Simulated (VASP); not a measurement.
# Sn3Te2Se (P-3m1) in VASP: notebook

The runs below take Sn3Te2Se through single point, relaxation of cell and atoms, with LDA.

All numbers are computed with VASP 6.6.1; they aren't measurements. Logs are shortened: lines on timing, memory, paths and dates and some standing lists are left out, and cuts for length are marked.

## Step 1: The cell of the first run

It takes space group P-3m1 (No. 164, trigonal). The conventional cell has a = 4.326 Å, b = 4.326 Å, c = 10.516 Å, α = 90.00°, β = 90.00°, γ = 120.00°. Within 4.1 Å of Sn (site symmetry -3m) lie 6 Te at 3.10 Å. Within 3.9 Å of Sn (site symmetry 3m) lie 3 Se at 2.96 Å and 3 Te at 3.10 Å. Te (site symmetry 3m) has 6 Sn at 3.10 Å within 4.1 Å. Within 3.9 Å of Se (site symmetry -3m) lie 6 Sn at 2.96 Å.

## Step 2: Single point, LDA

The input, INCAR:

```
  ALGO = Normal
  EDIFF = 1E-6
  ENCUT = 500
  GGA_COMPAT = F
  ISIF = 2
  ISMEAR = 0
  LASPH = T
  LCHARG = F
  LREAL = F
  LWAVE = F
  NBANDS = 39
  NELM = 120
  PREC = Accurate
  SIGMA = 0.01
```

The input, KPOINTS:

```
k-points
0
Gamma
  4 4 2
```

The input, POSCAR:

```
Sn3Te2Se
1.0
    4.3259932273     -0.0000002820      0.0000000000
   -2.1629963694      3.7464201725      0.0000000000
    0.0000000000      0.0000000000     10.5156207751
Sn Te Se
3 2 1
Direct
    0.0000000000      0.0000000000      0.5000000000
    0.3333333333      0.6666666667      0.1512645533
    0.6666666667      0.3333333333      0.8487354467
    0.3333333333      0.6666666667      0.6740839076
    0.6666666667      0.3333333333      0.3259160924
    0.0000000000      0.0000000000      0.0000000000
```

Potentials or basis: VASP PAW LDA potentials, release 64 (Sn_d, Te, Se).

Launch:

```sh
cat potpaw_LDA.64/Sn_d/POTCAR potpaw_LDA.64/Te/POTCAR potpaw_LDA.64/Se/POTCAR > POTCAR
mpirun -np 1 vasp_std > vasp.out
```

OUTCAR:

```text
EDIFF = 1E-6
   ENCUT = 500
   ISIF = 2
   ISMEAR = 0
   LASPH = T
   LREAL = F
   NELM = 120
   PREC = Accurate

 ion  position               nearest neighbor table
   1  0.000  0.000  0.500-   4 3.10   5 3.10   5 3.10   4 3.10   5 3.10   4 3.10
   2  0.333  0.667  0.151-   6 2.96   6 2.96   6 2.96   5 3.10   5 3.10   5 3.10
   3  0.667  0.333  0.849-   6 2.96   6 2.96   6 2.96   4 3.10   4 3.10   4 3.10
   4  0.333  0.667  0.674-   1 3.10   1 3.10   1 3.10   3 3.10   3 3.10   3 3.10
   5  0.667  0.333  0.326-   1 3.10   1 3.10   1 3.10   2 3.10   2 3.10   2 3.10
   6  0.000  0.000  0.000-   2 2.96   3 2.96   3 2.96   2 2.96   3 2.96   2 2.96

  LATTYP: Found a hexagonal cell.
 ALAT       =     4.3259932273
 C/A-ratio  =     2.4307991766

  Lattice vectors:

 A1 = (   4.3259932273,  -0.0000002820,   0.0000000000)
 A2 = (  -2.1629963694,   3.7464201725,   0.0000000000)
 A3 = (   0.0000000000,   0.0000000000,  10.5156207751)

Analysis of symmetry for initial positions (statically):
=====================================================================
 Subroutine PRICEL returns:
 Original cell was already a primitive cell.

 Routine SETGRP: Setting up the symmetry group for a
 hexagonal supercell.

 Subroutine GETGRP returns: Found 12 space group operations
 (whereof 12 operations were pure point group operations)
 out of a pool of 24 trial point group operations.

The static configuration has the point symmetry D_3d.

Analysis of symmetry for dynamics (positions and initial velocities):
=====================================================================
 Subroutine PRICEL returns:
 Original cell was already a primitive cell.

 Routine SETGRP: Setting up the symmetry group for a
 hexagonal supercell.

 Subroutine GETGRP returns: Found 12 space group operations
 (whereof 12 operations were pure point group operations)
 out of a pool of 24 trial point group operations.

The dynamic configuration has the point symmetry D_3d.

 Subroutine INISYM returns: Found 12 space group operations
 (whereof 12 operations are pure point group operations),
 and found     1 'primitive' translations

----------------------------------------------------------------------------------------

                                     Primitive cell

[... 81 lines left out ...]
   EDIFF  = 0.1E-05   stopping-criterion for ELM
   LREAL  =      F    real-space projection
   EDIFFG = 0.1E-04   stopping-criterion for IOM
   NSW    =      0    number of steps for IOM
   IBRION =     -1    ionic relax: 0-MD 1-quasi-New 2-CG
   NFREE  =      0    steps in history (QN), initial steepest desc. (CG)
   ISIF   =      2    stress and relaxation
   ISYM   =      2    0-nonsym 1-usesym 2-fastsym
   POTIM  = 0.5000    time-step for ionic-motion
   TEBEG  =    0.0;   TEEND  =   0.0 temperature during run
   PSTRESS=    0.0 pullay stress
   NELECT =      60.0000    total number of electrons
   NUPDOWN=      -1.0000    fix difference up-down
   EMIN   =  10.00;   EMAX   =-10.00  energy-range for DOS
   EFERMI =   0.00;   METHOD = LEGACY
   ISMEAR =     0;   SIGMA  =   0.01  broadening in eV -4-tet -1-fermi 0-gaus
   EFERMI_NEDOS =   21; number of points for ismear=-14 and -15
   IALGO  =     38    algorithm
   IMIX   =      4    mixing-type and parameters
     AMIX     =   0.40;   BMIX     =  1.00
     AMIX_MAG =   1.60;   BMIX_MAG =  1.00
  volume/ion in A,a.u.               =      28.40       191.68
  Fermi-wavevector in a.u.,A,eV,Ry     =   1.155969  2.184465 18.180979  1.336264
  Thomas-Fermi vector in A             =   2.292593
   LORBIT       =      0    0 simple, 1 ext, 2 COOP (PROOUT), +10 PAW based schemes
   GGA     = CA    functional components
   LHFCALC =     F    Hartree Fock is set to
   AEXX    =    0.0000 exact exchange contribution
   IVDW    =     0    specifies the selected vdW correction
   LEPSILON=     F    determine dielectric tensor
   LRPA    =     F    only Hartree local field effects (RPA)
 non-spin polarized calculation
 Gauss-broadening in eV      SIGMA  =   0.01
  energy-cutoff  :      500.00
  volume of cell :      170.43
 maximum number of plane-waves:      4352
 NGX is ok and might be reduce to    32
   NGX = 15   NGY = 15   NGZ = 39

 number of electron      59.9999996 magnetization

 Free energy of the ion-electron system (eV)
  ---------------------------------------------------
  ext. energy  EPLUGINS =         0.00000000
  ---------------------------------------------------
  free energy    TOTEN  =       -27.21211693 eV

  energy without entropy =      -27.21211693  energy(sigma->0) =      -27.21211693

 E-fermi :   7.0233     XC(G=0): -10.0270

 val. band max:        6.9503670072   @ k =   0.0000   0.0000   0.5000
 cond. band min:       7.2957943103   @ k =   0.0000   0.0000   0.5000
 fundamental gap:      0.3454273031
 Fermi energy:         7.0233224705

 k-point     1 :       0.0000    0.0000    0.0000
  band No.  band energies     occupation
      1     -14.7951      2.00000
      2     -14.7951      2.00000
      3     -14.7816      2.00000
      4     -14.7816      2.00000
      5     -14.7742      2.00000
      6     -14.7742      2.00000
[... 325 lines left out ...]
     38      11.6994      0.00000
     39      11.7287      0.00000

------------------------ aborting loop because EDIFF is reached ----------------------------------------

  FORCE on cell =-STRESS in cart. coord.  units (eV):
  Direction    XX          YY          ZZ          XY          YZ          ZX
  --------------------------------------------------------------------------------------
  -------------------------------------------------------------------------------------
  Total        0.1069871      0.1069871      0.1008716      0.0000000     -0.0000000      0.0000000
  in kB        1.0057837      1.0057837      0.9482925      0.0000000     -0.0000000      0.0000000
  external PRESSURE =       0.9866200 kB  Pullay stress =       0.0000000 kB

 VOLUME and BASIS-vectors are now :
 -----------------------------------------------------------------------------
  energy-cutoff  :      500.00
  volume of cell :      170.43
      direct lattice vectors                 reciprocal lattice vectors
     4.325993227 -0.000000282  0.000000000     0.231160796  0.133460728  0.000000000
    -2.162996369  3.746420173  0.000000000     0.000000017  0.266921485  0.000000000
     0.000000000  0.000000000 10.515620775     0.000000000  0.000000000  0.095096621

 POSITION                                       TOTAL-FORCE (eV/Angst)
 -----------------------------------------------------------------------------------
      0.00000      0.00000      5.25781        -0.000000     -0.000000      0.000000
      0.00000      2.49761      1.59064        -0.000000      0.000000      0.001855
      2.16300      1.24881      8.92498         0.000000     -0.000000     -0.001855
      0.00000      2.49761      7.08841        -0.000000     -0.000000     -0.000834
      2.16300      1.24881      3.42721        -0.000000      0.000000      0.000834
      0.00000      0.00000      0.00000        -0.000000     -0.000000      0.000000
 -----------------------------------------------------------------------------------
    total drift:                                0.000000      0.000000     -0.000000

  FREE ENERGIE OF THE ION-ELECTRON SYSTEM (eV)
  ---------------------------------------------------
  free  energy   TOTEN  =       -27.2121169280 eV

  energy  without entropy=      -27.2121169280  energy(sigma->0) =      -27.21211693
```

stdout:

```text
POSCAR found type information on POSCAR SnTeSe
 POSCAR found :  3 types and       6 ions
 scaLAPACK will be used
 LDA part: xc-table for (Slater(with rela. corr.)+CA(PZ))
 , standard interpolation
 POSCAR, INCAR and KPOINTS ok, starting setup
 FFT: planning ... GRIDC
 FFT: planning ... GRID_SOFT
 FFT: planning ... GRID
 WAVECAR not read
 entering main loop
```

Run time: 94 s. Hardware: 1 thread of AMD EPYC 7R13, shared host; peak memory 0.21 GiB.

Results:

```
Free energy            : -27.2121 eV
Pressure               : 0.1 GPa
Band gap on the k mesh : 0.35 eV, direct
```

Caveat: spin-orbit coupling is left out, which moves the levels of the heavy elements. A k mesh can miss the band edges.

## Step 3: Single point, LDA

The input, INCAR:

```
SYSTEM = Sn3Te2Se
ALGO = Normal
EDIFF = 1E-6
ENCUT = 500
GGA_COMPAT = .False.
ISIF = 2
ISMEAR = 0
LASPH = .True.
LCHARG = .False.
LREAL = .False.
LWAVE = .False.
NBANDS = 39
NELM = 120
PREC = Accurate
SIGMA = 0.01
```

The input, KPOINTS:

```
k-points
0
Gamma
  5 5 2
  0 0 0
```

POSCAR is that of step 2.

Potentials or basis: VASP PAW LDA potentials, release 64 (Sn_d, Te, Se).

Launch:

```sh
cat potpaw_LDA.64/Sn_d/POTCAR potpaw_LDA.64/Te/POTCAR potpaw_LDA.64/Se/POTCAR > POTCAR
mpirun -np 1 vasp_std > vasp.out
```

OUTCAR:

```text
SYSTEM = Sn3Te2Se
   EDIFF = 1E-6
   ENCUT = 500
   ISIF = 2
   ISMEAR = 0
   LASPH = .True.
   LREAL = .False.
   NELM = 120
   PREC = Accurate

 ion  position               nearest neighbor table
   1  0.000  0.000  0.500-   4 3.10   5 3.10   5 3.10   4 3.10   5 3.10   4 3.10
   2  0.333  0.667  0.151-   6 2.96   6 2.96   6 2.96   5 3.10   5 3.10   5 3.10
   3  0.667  0.333  0.849-   6 2.96   6 2.96   6 2.96   4 3.10   4 3.10   4 3.10
   4  0.333  0.667  0.674-   1 3.10   1 3.10   1 3.10   3 3.10   3 3.10   3 3.10
   5  0.667  0.333  0.326-   1 3.10   1 3.10   1 3.10   2 3.10   2 3.10   2 3.10
   6  0.000  0.000  0.000-   2 2.96   3 2.96   3 2.96   2 2.96   3 2.96   2 2.96

  LATTYP: Found a hexagonal cell.
 ALAT       =     4.3259932273
[... 609 lines left out ...]
  Total        0.3577138      0.3577138      0.7919430      0.0000000      0.0000000     -0.0000000
  in kB        3.3628617      3.3628617      7.4450446      0.0000000      0.0000000     -0.0000000
  external PRESSURE =       4.7235894 kB  Pullay stress =       0.0000000 kB

 VOLUME and BASIS-vectors are now :
 -----------------------------------------------------------------------------
  energy-cutoff  :      500.00
  volume of cell :      170.43
      direct lattice vectors                 reciprocal lattice vectors
     4.325993227 -0.000000282  0.000000000     0.231160796  0.133460728  0.000000000
    -2.162996369  3.746420173  0.000000000     0.000000017  0.266921485  0.000000000
     0.000000000  0.000000000 10.515620775     0.000000000  0.000000000  0.095096621

 POSITION                                       TOTAL-FORCE (eV/Angst)
 -----------------------------------------------------------------------------------
      0.00000      0.00000      5.25781         0.000000      0.000000      0.000000
      0.00000      2.49761      1.59064        -0.000000     -0.000000      0.020110
      2.16300      1.24881      8.92498         0.000000      0.000000     -0.020110
      0.00000      2.49761      7.08841        -0.000000      0.000000      0.027853
      2.16300      1.24881      3.42721         0.000000      0.000000     -0.027853
      0.00000      0.00000      0.00000         0.000000      0.000000      0.000000
 -----------------------------------------------------------------------------------
    total drift:                                0.000000      0.000000     -0.000000

  FREE ENERGIE OF THE ION-ELECTRON SYSTEM (eV)
  ---------------------------------------------------
  free  energy   TOTEN  =       -27.1435165746 eV

  energy  without entropy=      -27.1435165746  energy(sigma->0) =      -27.14351657
```

OSZICAR:

```text
N       E                     dE             d eps       ncg     rms          rms(c)
DAV:   1     0.578088610614E+03    0.57809E+03   -0.27296E+04   801   0.186E+03
DAV:   2     0.628729081878E+02   -0.51522E+03   -0.50026E+03   780   0.518E+02
DAV:   3    -0.221467324559E+02   -0.85020E+02   -0.82018E+02   941   0.176E+02
DAV:   4    -0.272493172730E+02   -0.51026E+01   -0.50403E+01   921   0.434E+01
DAV:   5    -0.274287309177E+02   -0.17941E+00   -0.17933E+00  1067   0.886E+00    0.848E+00
DAV:   6    -0.271570284474E+02    0.27170E+00   -0.47433E-01  1073   0.389E+00    0.562E+00
DAV:   7    -0.271545736283E+02    0.24548E-02   -0.31263E-01   972   0.248E+00    0.792E-01
DAV:   8    -0.271431511139E+02    0.11423E-01   -0.48161E-02   947   0.132E+00    0.371E-01
DAV:   9    -0.271435321053E+02   -0.38099E-03   -0.66794E-03   901   0.361E-01    0.202E-01
DAV:  10    -0.271435303100E+02    0.17954E-05   -0.37274E-04  1092   0.228E-01    0.723E-02
DAV:  11    -0.271435164720E+02    0.13838E-04   -0.10795E-04   967   0.730E-02    0.234E-02
DAV:  12    -0.271435163347E+02    0.13729E-06   -0.17485E-05   846   0.411E-02    0.169E-02
DAV:  13    -0.271435165746E+02   -0.23986E-06   -0.21575E-06   632   0.112E-02
   1 F= -.27143517E+02 E0= -.27143517E+02  d E =-.514356E-12
```

stdout:

```text
POSCAR found type information on POSCAR SnTeSe
 POSCAR found :  3 types and       6 ions
 scaLAPACK will be used
 LDA part: xc-table for (Slater(with rela. corr.)+CA(PZ))
 , standard interpolation
 POSCAR, INCAR and KPOINTS ok, starting setup
 FFT: planning ... GRIDC
 FFT: planning ... GRID_SOFT
 FFT: planning ... GRID
 WAVECAR not read
 entering main loop
```

Wall time 1.9 min (1 thread of AMD EPYC 7R13, shared host); peak memory 0.22 GiB.

What came out:

* Free energy: -27.1435 eV
* Pressure: 0.5 GPa
* Largest force: 0.028 eV/Å
* Band gap on the k mesh: 0.35 eV, indirect (the least direct gap lies 0.3 meV higher)

Forces on the atoms (eV/Å):
```
Sn   0.000  0.000  0.000
Sn   0.000  0.000  0.020
Sn   0.000  0.000 -0.020
Te   0.000  0.000  0.028
Te   0.000  0.000 -0.028
Se   0.000  0.000  0.000
```

Stress tensor (GPa, compression positive):
```
0.34 0.00 0.00
0.00 0.34 0.00
0.00 0.00 0.74
```

Levels at points of the mesh, in eV from the valence-band top:
| k point | band 28 | band 29 | band 30 | band 31 | band 32 | band 33 |
| --- | --- | --- | --- | --- | --- | --- |
| (0.00, 0.00, 0.00) | -1.76 | -0.75 | -0.44 | 1.08 | 1.08 | 1.21 |
| (0.00, 0.00, 0.50) | -1.65 | -1.26 | 0.00 | 0.35 | 0.52 | 0.52 |

Caveat: spin-orbit coupling is left out, which moves the levels of the heavy elements.

## Step 4: Relaxation of cell and atoms, LDA

This run uses another cell than the first one, of 30.55 Å³/atom, 1.075 times its volume.

The input, INCAR:

```
SYSTEM = Sn3Te2Se
ALGO     = Normal         ! electronic algorithm
EDIFF    = 1E-7           ! SCF threshold, eV
EDIFFG   = -0.01          ! ionic threshold
ENCUT    = 500            ! plane-wave cutoff, eV
GGA      = CA             ! functional
GGA_COMPAT= .False.      
IBRION   = 2              ! ionic algorithm
ISIF     = 3              ! what is computed and relaxed
ISMEAR   = 0              ! smearing method
LASPH    = .True.         ! aspherical terms in the spheres
LCHARG   = .False.        ! write CHGCAR
LREAL    = .False.        ! projectors in reciprocal space
LWAVE    = .False.        ! write WAVECAR
NELM     = 120            ! most SCF steps
NELMIN   = 4            
NSW      = 60             ! ionic steps
PREC     = Accurate       ! precision mode
SIGMA    = 0.01           ! smearing width, eV
```

The input, KPOINTS:

```
k-points
0
Gamma
  4 4 2
  0 0 0
```

The input, POSCAR:

```
Sn3Te2Se
1.0
    4.4283490000      0.0000000000      0.0000000000
   -2.2141740000      3.8350620000      0.0000000000
    0.0000000000      0.0000000000     10.7926000000
Sn Te Se
3 2 1
Direct
    0.0000000000      0.0000000000      0.5000000000
    0.3333333333      0.6666666667      0.1517480000
    0.6666666667      0.3333333333      0.8482520000
    0.3333333333      0.6666666667      0.6741910000
    0.6666666667      0.3333333333      0.3258090000
    0.0000000000      0.0000000000      0.0000000000
```

Launch:

```sh
cat potpaw_LDA.64/Sn_d/POTCAR potpaw_LDA.64/Te/POTCAR potpaw_LDA.64/Se/POTCAR > POTCAR
mpirun -np 1 vasp_std > vasp.out
```

Wall time 7.6 min (1 thread of AMD EPYC 7R13, shared host); peak memory 0.23 GiB.

The run converged. Its results:

- Free energy: -27.2147 eV
- Relaxed volume: 28.44 Å³/atom
- Relaxed cell: a = 4.326 Å, b = 4.326 Å, c = 10.525 Å, α = 90.00°, β = 90.00°, γ = 120.00°
- Space group after relaxing (to 0.05 Å): P-3m1 (No. 164)
- Energy gained by relaxing: 23.8 meV/atom
- Ionic steps: 7
- Pressure after relaxing: 0.0 GPa
- Largest force after relaxing: 0.004 eV/Å
- Band gap on the k mesh: 0.34 eV, direct

Forces in eV/Å, atoms in the order of the input:
```
Sn   0.000  0.000  0.000
Sn   0.000  0.000 -0.001
Sn   0.000  0.000  0.001
Te   0.000  0.000  0.004
Te   0.000  0.000 -0.004
Se   0.000  0.000  0.000
```

Step by step:
| step | energy change (eV) | largest force (eV/Å) | pressure (GPa) | volume (Å³) |
| --- | --- | --- | --- | --- |
| 1 | 0.0000 | 0.0237 | -3.41 | 183.29 |
| 2 | -0.1235 | 0.0370 | 1.49 | 166.56 |
| 3 | -0.1426 | 0.0282 | 0.00 | 170.75 |
| 4 | -0.1425 | 0.0277 | -0.08 | 170.99 |
| 5 | -0.1426 | 0.0180 | -0.08 | 170.98 |
| 6 | -0.1427 | 0.0068 | -0.07 | 170.96 |
| 7 | -0.1427 | 0.0044 | 0.04 | 170.61 |

Final structure:
```cif
data_structure
_symmetry_space_group_name_H-M 'P 1'
_symmetry_Int_Tables_number 1
_cell_length_a 4.3263
_cell_length_b 4.3263
_cell_length_c 10.5255
_cell_angle_alpha 90.000
_cell_angle_beta 90.000
_cell_angle_gamma 120.000
_cell_volume 170.61
loop_
_atom_site_label
_atom_site_type_symbol
_atom_site_fract_x
_atom_site_fract_y
_atom_site_fract_z
_atom_site_occupancy
Sn1 Sn 0.00000 0.00000 0.50000 1
Sn2 Sn 0.33333 0.66667 0.15138 1
Sn3 Sn 0.66667 0.33333 0.84862 1
Te1 Te 0.33333 0.66667 0.67394 1
Te2 Te 0.66667 0.33333 0.32606 1
Se1 Se 0.00000 0.00000 0.00000 1
```

Levels at points of the mesh, in eV from the valence-band top:
```
           k point  band 26  band 27  band 28  band 29  band 30  band 31  band 32  band 33  band 34  band 35
(0.00, 0.00, 0.00)    -1.90    -1.77    -1.77    -0.75    -0.45     1.08     1.08     1.20     1.20     1.20
(0.50, 0.00, 0.00)    -3.34    -2.85    -2.49    -1.68    -1.64     1.63     1.66     1.74     1.97     2.27
(0.00, 0.00, 0.50)    -1.69    -1.69    -1.66    -1.28     0.00     0.34     0.51     0.51     2.47     2.47
(0.50, 0.00, 0.50)    -3.23    -3.10    -1.90    -1.86    -0.08     0.37     0.57     0.60     2.88     3.14
```

Caveat: spin-orbit coupling is left out, which moves the levels of the heavy elements. A k mesh can miss the band edges.

## Step 5: The runs side by side

```tsv
task	cell	k mesh	gap on the mesh (eV)	pressure (GPa)
single point	a = 4.326, b = 4.326, c = 10.516 Å, angles 90.0, 90.0, 120.0°, 6 atoms	4 × 4 × 2	0.35	0.1
single point	a = 4.326, b = 4.326, c = 10.516 Å, angles 90.0, 90.0, 120.0°, 6 atoms	5 × 5 × 2	0.35	0.5
relaxation of cell and atoms	relaxed from a = 4.428, b = 4.428, c = 10.793 Å, angles 90.0, 90.0, 120.0°, 6 atoms	4 × 4 × 2	0.34	0.0
```

Alike in all rows: level LDA; potentials or basis VASP PAW LDA potentials, release 64 (Sn_d, Te, Se); no spin polarisation; cutoff (eV) 500; smearing gaussian 0.01 eV.

Caveats: spin-orbit coupling is left out, which moves the levels of the heavy elements.

Total energies depend on the potentials used, so only differences within one code and one set of settings carry meaning.
